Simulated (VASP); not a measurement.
# NaCaHfNbO6 (F-43m) in VASP: single point with PBE

Aim: the single point of NaCaHfNbO6 with PBE.

Program: VASP 6.6.1. These are calculated values, not measurements. Logs are shortened: lines on timing, memory, paths and dates and some standing lists are left out, and cuts for length are marked.

**1. The cell of the first run**

The structure is cubic, space group F-43m (No. 216). The conventional cell has a = 8.114 Å, b = 8.114 Å, c = 8.114 Å, α = 90.00°, β = 90.00°, γ = 90.00°. Within 3.8 Å of Na (site symmetry -43m) lie 12 O at 2.87 Å and 4 Hf at 3.51 Å and 4 Nb at 3.51 Å. Ca (site symmetry -43m) has 12 O at 2.87 Å and 4 Nb at 3.51 Å and 4 Hf at 3.51 Å within 3.8 Å. Hf (site symmetry -43m) has 6 O at 2.06 Å within 2.7 Å. Within 2.6 Å of Nb (site symmetry -43m) lie 6 O at 2.00 Å. O (site symmetry 2mm) has 1 Nb at 2.00 Å and 1 Hf at 2.06 Å within 2.6 Å.

**2. Single point, PBE**

The input, POSCAR:

```
NaCaHfNbO6
1.0
    0.0000000000      4.0572216300      4.0572216300
    4.0572216300      0.0000000000      4.0572216300
    4.0572216300      4.0572216300      0.0000000000
Na Ca Hf Nb O
1 1 1 1 6
Direct
    0.2500000000      0.2500000000      0.2500000000
    0.7500000000      0.7500000000      0.7500000000
    0.0000000000      0.0000000000      0.0000000000
    0.5000000000      0.5000000000      0.5000000000
    0.7463516400      0.2536483600      0.2536483600
    0.2536483600      0.7463516400      0.7463516400
    0.7463516400      0.7463516400      0.2536483600
    0.2536483600      0.2536483600      0.7463516400
    0.2536483600      0.7463516400      0.2536483600
    0.7463516400      0.2536483600      0.7463516400
```

The input, INCAR.step1:

```
  PREC = Accurate
  ENCUT = 520
  EDIFF = 1E-6
  ISMEAR = 1
  SIGMA = 0.05
  LREAL = F
  LASPH = T
  NELM = 80
  ALGO = Normal
  ISIF = 2
  LWAVE = F
  LCHARG = T
  LMAXMIX = 4
  GGA = PE
  NBANDS = 49
```

The input, KPOINTS.step1:

```
Automatic mesh
0
Gamma
  4 4 4
```

The input, INCAR.step2:

```
  PREC = Accurate
  ENCUT = 520
  EDIFF = 1E-6
  ISMEAR = -5
  SIGMA = 0.05
  LREAL = F
  LASPH = T
  NELM = 80
  ALGO = Normal
  ISIF = 2
  LWAVE = F
  LCHARG = F
  LMAXMIX = 4
  GGA = PE
  LORBIT = 11
  NBANDS = 49
  NEDOS = 2001
  ICHARG = 11
```

The input, KPOINTS.step2:

```
Automatic mesh
0
Gamma
  6 6 6
```

Potentials or basis: VASP PAW PBE potentials, release 64 (Na_pv, Ca_sv, Hf_pv, Nb_sv, O).

On the command line:

```bash
$ cat potpaw_PBE.64/Na_pv/POTCAR potpaw_PBE.64/Ca_sv/POTCAR potpaw_PBE.64/Hf_pv/POTCAR potpaw_PBE.64/Nb_sv/POTCAR potpaw_PBE.64/O/POTCAR > POTCAR
$ cp INCAR.step1 INCAR
$ cp KPOINTS.step1 KPOINTS
$ mpirun -np 1 vasp_std > vasp.out
$ cp INCAR.step2 INCAR
$ cp KPOINTS.step2 KPOINTS
$ mpirun -np 1 vasp_std > vasp.out
```

OUTCAR:

```text
PREC = Accurate
   ENCUT = 520
   EDIFF = 1E-6
   ISMEAR = -5
   LREAL = F
   LASPH = T
   NELM = 80
   ISIF = 2
   GGA = PE
   LORBIT = 11
   ICHARG = 11

 ion  position               nearest neighbor table
   1  0.250  0.250  0.250-
   2  0.750  0.750  0.750-   3 3.51   3 3.51   3 3.51   3 3.51
   3  0.000  0.000  0.000-   5 2.06   6 2.06   7 2.06   8 2.06   9 2.06  10 2.06   2 3.51   2 3.51
                             2 3.51   2 3.51
   4  0.500  0.500  0.500-   5 2.00   6 2.00   7 2.00   8 2.00   9 2.00  10 2.00
   5  0.746  0.254  0.254-   4 2.00   3 2.06
   6  0.254  0.746  0.746-   4 2.00   3 2.06
   7  0.746  0.746  0.254-   4 2.00   3 2.06
   8  0.254  0.254  0.746-   4 2.00   3 2.06
   9  0.254  0.746  0.254-   4 2.00   3 2.06
  10  0.746  0.254  0.746-   4 2.00   3 2.06

  LATTYP: Found a face centered cubic cell.
 ALAT       =     8.1144432600

  Lattice vectors:

 A1 = (   0.0000000000,   4.0572216300,   4.0572216300)
 A2 = (   4.0572216300,   0.0000000000,   4.0572216300)
 A3 = (   4.0572216300,   4.0572216300,   0.0000000000)

Analysis of symmetry for initial positions (statically):
=====================================================================
 Subroutine PRICEL returns:
 Original cell was already a primitive cell.

 Routine SETGRP: Setting up the symmetry group for a
 face centered cubic supercell.

 Subroutine GETGRP returns: Found 24 space group operations
 (whereof 24 operations were pure point group operations)
 out of a pool of 48 trial point group operations.

The static configuration has the point symmetry T_d .

Analysis of symmetry for dynamics (positions and initial velocities):
=====================================================================
 Subroutine PRICEL returns:
 Original cell was already a primitive cell.

 Routine SETGRP: Setting up the symmetry group for a
 face centered cubic supercell.

 Subroutine GETGRP returns: Found 24 space group operations
 (whereof 24 operations were pure point group operations)
 out of a pool of 48 trial point group operations.

The dynamic configuration has the point symmetry T_d .

 Subroutine INISYM returns: Found 24 space group operations
 (whereof 24 operations are pure point group operations),
 and found     1 'primitive' translations

----------------------------------------------------------------------------------------

                                     Primitive cell

  volume of cell :     133.5722

  direct lattice vectors                    reciprocal lattice vectors
     0.000000000  4.057221630  4.057221630    -0.123237044  0.123237044  0.123237044
     4.057221630  0.000000000  4.057221630     0.123237044 -0.123237044  0.123237044
     4.057221630  4.057221630  0.000000000     0.123237044  0.123237044 -0.123237044

  length of vectors
     5.737777855  5.737777855  5.737777855     0.213452821  0.213452821  0.213452821

  position of ions in fractional coordinates (direct lattice)
     0.250000000  0.250000000  0.250000000
     0.750000000  0.750000000  0.750000000
     0.000000000  0.000000000  0.000000000
     0.500000000  0.500000000  0.500000000
     0.746351640  0.253648360  0.253648360
     0.253648360  0.746351640  0.746351640
     0.746351640  0.746351640  0.253648360
     0.253648360  0.253648360  0.746351640
     0.253648360  0.746351640  0.253648360
     0.746351640  0.253648360  0.746351640

  ion indices of the primitive-cell ions
   primitive index   ion index
                 1           1
                 2           2
                 3           3
                 4           4
                 5           5
                 6           6
                 7           7
                 8           8
                 9           9
                10          10

----------------------------------------------------------------------------------------

 KPOINTS: Automatic mesh

Automatic generation of k-mesh.
 Grid dimensions read from file:
 generate k-points for:    6    6    6

 Generating k-lattice:

  Cartesian coordinates                     Fractional coordinates (reciprocal lattice)
    -0.020539507  0.020539507  0.020539507     0.166666667  0.000000000  0.000000000
     0.020539507 -0.020539507  0.020539507     0.000000000  0.166666667  0.000000000
     0.020539507  0.020539507 -0.020539507     0.000000000  0.000000000  0.166666667

  Length of vectors
     0.035575470  0.035575470  0.035575470

  Shift w.r.t. Gamma in fractional coordinates (k-lattice)
     0.000000000  0.000000000  0.000000000

 TETIRR: Found     35 inequivalent tetrahedra from     1296

 Subroutine IBZKPT returns following result:
 ===========================================

 Found     16 irreducible k-points:

 Following reciprocal coordinates:
            Coordinates               Weight
  0.000000  0.000000  0.000000      1.000000
  0.166667  0.000000  0.000000      8.000000
  0.333333  0.000000  0.000000      8.000000
  0.500000  0.000000  0.000000      4.000000
  0.166667  0.166667  0.000000      6.000000
  0.333333  0.166667  0.000000     24.000000
[... 8 lines left out ...]
 -0.333333  0.333333  0.166667     24.000000
 -0.333333  0.500000  0.166667     12.000000
   k-points           NKPTS =     16   k-points in BZ     NKDIM =     16   number of bands    NBANDS=     49
   number of dos      NEDOS =   2001   number of ions     NIONS =     10
   total plane-waves  NPLWV = 110592
   dimension x,y,z NGX =    48 NGY =   48 NGZ =   48
   dimension x,y,z NGXF=    96 NGYF=   96 NGZF=   96
   ions per type =               1   1   1   1   6
   NGX,Y,Z   is equivalent  to a cutoff of  13.91, 13.91, 13.91 a.u.
   NGXF,Y,Z  is equivalent  to a cutoff of  27.81, 27.81, 27.81 a.u.
 SYSTEM =  unknown system
   PREC   = accura    normal or accurate (medium, high low for compatibility)
   ISTART =      0    job   : 0-new  1-cont  2-samecut
   ICHARG =     11    charge: 1-file 2-atom 10-const
   ISPIN  =      1    spin polarized calculation?
   LNONCOLLINEAR =      F non collinear calculations
   LSORBIT =      F    spin-orbit coupling
   LASPH  =      T    aspherical Exc in radial PAW
   ENCUT  =  520.0 eV  38.22 Ry    6.18 a.u.  10.67 10.67 10.67*2*pi/ulx,y,z
   NELM   =     80;   NELMIN=  2; NELMDL=  0     # of ELM steps
   EDIFF  = 0.1E-05   stopping-criterion for ELM
   LREAL  =      F    real-space projection
   EDIFFG = 0.1E-04   stopping-criterion for IOM
   NSW    =      0    number of steps for IOM
   IBRION =     -1    ionic relax: 0-MD 1-quasi-New 2-CG
   NFREE  =      0    steps in history (QN), initial steepest desc. (CG)
   ISIF   =      2    stress and relaxation
   ISYM   =      2    0-nonsym 1-usesym 2-fastsym
   POTIM  = 0.5000    time-step for ionic-motion
   TEBEG  =    0.0;   TEEND  =   0.0 temperature during run
   PSTRESS=    0.0 pullay stress
   NELECT =      76.0000    total number of electrons
   NUPDOWN=      -1.0000    fix difference up-down
   EMIN   =  10.00;   EMAX   =-10.00  energy-range for DOS
   EFERMI =   0.00;   METHOD = LEGACY
   ISMEAR =    -5;   SIGMA  =   0.05  broadening in eV -4-tet -1-fermi 0-gaus
   EFERMI_NEDOS =   21; number of points for ismear=-14 and -15
   IALGO  =     38    algorithm
   IMIX   =      4    mixing-type and parameters
     AMIX     =   0.40;   BMIX     =  1.00
     AMIX_MAG =   1.60;   BMIX_MAG =  1.00
  volume/ion in A,a.u.               =      13.36        90.14
  Fermi-wavevector in a.u.,A,eV,Ry     =   1.356565  2.563536 25.038377  1.840269
  Thomas-Fermi vector in A             =   2.483557
   LORBIT       =     11    0 simple, 1 ext, 2 COOP (PROOUT), +10 PAW based schemes
   GGA     = PE    functional components
   LHFCALC =     F    Hartree Fock is set to
   AEXX    =    0.0000 exact exchange contribution
   IVDW    =     0    specifies the selected vdW correction
   LEPSILON=     F    determine dielectric tensor
   LRPA    =     F    only Hartree local field effects (RPA)
 non-spin polarized calculation
 Fermi weights with tetrahedron method with Bloechl corrections
  energy-cutoff  :      520.00
  volume of cell :      133.57
 maximum number of plane-waves:      3647
 NGX is ok and might be reduce to    48

 number of electron      76.0000009 magnetization

 Free energy of the ion-electron system (eV)
  ---------------------------------------------------
  ext. energy  EPLUGINS =         0.00000000
  ---------------------------------------------------
  free energy    TOTEN  =       -82.09735969 eV

  energy without entropy =      -82.09735969  energy(sigma->0) =      -82.09735969

 E-fermi :   2.8199     XC(G=0): -10.3186

 val. band max:        2.7945299043   @ k =   0.0000   0.0000   0.0000
 cond. band min:       5.2447508073   @ k =   0.0000   0.0000   0.0000
 fundamental gap:      2.4502209029
 Fermi energy:         2.8199442238

 k-point     1 :       0.0000    0.0000    0.0000
  band No.  band energies     occupation
      1     -52.0492      2.00000
      2     -37.2182      2.00000
      3     -28.1762      2.00000
      4     -28.1762      2.00000
      5     -28.1762      2.00000
      6     -26.1276      2.00000
[... 41 lines left out ...]
     48       9.5768      0.00000
     49       9.6114      0.00000

 k-point     2 :       0.1667    0.0000    0.0000
  band No.  band energies     occupation
      1     -52.0492      2.00000
      2     -37.2182      2.00000
      3     -28.1760      2.00000
      4     -28.1758      2.00000
      5     -28.1758      2.00000
      6     -26.1288      2.00000
[... 41 lines left out ...]
     48       9.8067      0.00000
     49       9.8681      0.00000

 k-point     3 :       0.3333    0.0000    0.0000
  band No.  band energies     occupation
      1     -52.0492      2.00000
      2     -37.2182      2.00000
      3     -28.1756      2.00000
      4     -28.1751      2.00000
      5     -28.1751      2.00000
      6     -26.1310      2.00000
[... 41 lines left out ...]
     48       9.3383      0.00000
     49       9.5693      0.00000

 k-point     4 :       0.5000    0.0000    0.0000
  band No.  band energies     occupation
      1     -52.0492      2.00000
      2     -37.2182      2.00000
      3     -28.1754      2.00000
      4     -28.1748      2.00000
      5     -28.1748      2.00000
      6     -26.1322      2.00000
[... 561 lines left out ...]
     48       9.3783      0.00000
     49       9.6395      0.00000

 k-point    15 :      -0.3333    0.3333    0.1667
  band No.  band energies     occupation
      1     -52.0492      2.00000
      2     -37.2182      2.00000
      3     -28.1766      2.00000
      4     -28.1763      2.00000
      5     -28.1751      2.00000
      6     -26.1316      2.00000
[... 41 lines left out ...]
     48       9.3874      0.00000
     49       9.5428      0.00000

 k-point    16 :      -0.3333    0.5000    0.1667
  band No.  band energies     occupation
      1     -52.0492      2.00000
      2     -37.2182      2.00000
      3     -28.1771      2.00000
      4     -28.1768      2.00000
      5     -28.1756      2.00000
      6     -26.1308      2.00000
[... 41 lines left out ...]
     48       9.3852      0.00000
     49       9.6934      0.00000

------------------------ aborting loop because EDIFF is reached ----------------------------------------

  FORCE on cell =-STRESS in cart. coord.  units (eV):
  Direction    XX          YY          ZZ          XY          YZ          ZX
  --------------------------------------------------------------------------------------
  -------------------------------------------------------------------------------------
  Total       -1.9046890     -1.9046890     -1.9046890     -0.0000000      0.0000000      0.0000000
  in kB      -22.8464362    -22.8464362    -22.8464362     -0.0000000      0.0000000      0.0000000
  external PRESSURE =     -22.8464362 kB  Pullay stress =       0.0000000 kB

 VOLUME and BASIS-vectors are now :
 -----------------------------------------------------------------------------
  energy-cutoff  :      520.00
  volume of cell :      133.57
      direct lattice vectors                 reciprocal lattice vectors
     0.000000000  4.057221630  4.057221630    -0.123237044  0.123237044  0.123237044
     4.057221630  0.000000000  4.057221630     0.123237044 -0.123237044  0.123237044
     4.057221630  4.057221630  0.000000000     0.123237044  0.123237044 -0.123237044

 POSITION                                       TOTAL-FORCE (eV/Angst)
 -----------------------------------------------------------------------------------
      2.02861      2.02861      2.02861        -0.000000     -0.000000     -0.000000
      6.08583      6.08583      6.08583        -0.000000     -0.000000     -0.000000
      0.00000      0.00000      0.00000        -0.000000     -0.000000     -0.000000
      4.05722      4.05722      4.05722        -0.000000     -0.000000     -0.000000
      2.05822      4.05722      4.05722         0.436857     -0.000000     -0.000000
      6.05623      4.05722      4.05722        -0.436857     -0.000000     -0.000000
      4.05722      4.05722      6.05623        -0.000000     -0.000000     -0.436857
      4.05722      4.05722      2.05822        -0.000000     -0.000000      0.436857
      4.05722      2.05822      4.05722        -0.000000      0.436857     -0.000000
      4.05722      6.05623      4.05722        -0.000000     -0.436857     -0.000000
 -----------------------------------------------------------------------------------
    total drift:                                0.000000      0.000000      0.000001

  FREE ENERGIE OF THE ION-ELECTRON SYSTEM (eV)
  ---------------------------------------------------
  free  energy   TOTEN  =       -82.0973596900 eV

  energy  without entropy=      -82.0973596900  energy(sigma->0) =      -82.09735969

 total charge

# of ion       s       p       d       tot
------------------------------------------
    1        0.028   5.968   0.000   5.996
    2        2.007   5.835   0.152   7.995
    3        0.342   6.751   1.545   8.638
    4        2.211   6.150   1.974  10.335
    5        1.563   3.491   0.000   5.055
    6        1.563   3.491   0.000   5.055
    7        1.563   3.491   0.000   5.055
    8        1.563   3.491   0.000   5.055
    9        1.563   3.491   0.000   5.055
   10        1.563   3.491   0.000   5.055
--------------------------------------------------
tot         13.969  45.651   3.672  63.292
```

Run time: 4.8 min. Hardware: 1 thread of Intel Xeon Platinum 8488C (Sapphire Rapids), shared host; peak memory 0.37 GiB.

Results:

```
Valence electrons inside the program's atomic spheres : Na 6.00; Ca 8.00; Hf 8.64; Nb 10.34; O 5.05
```

Caveat: spin-orbit coupling is left out, which moves the levels of the heavy elements.
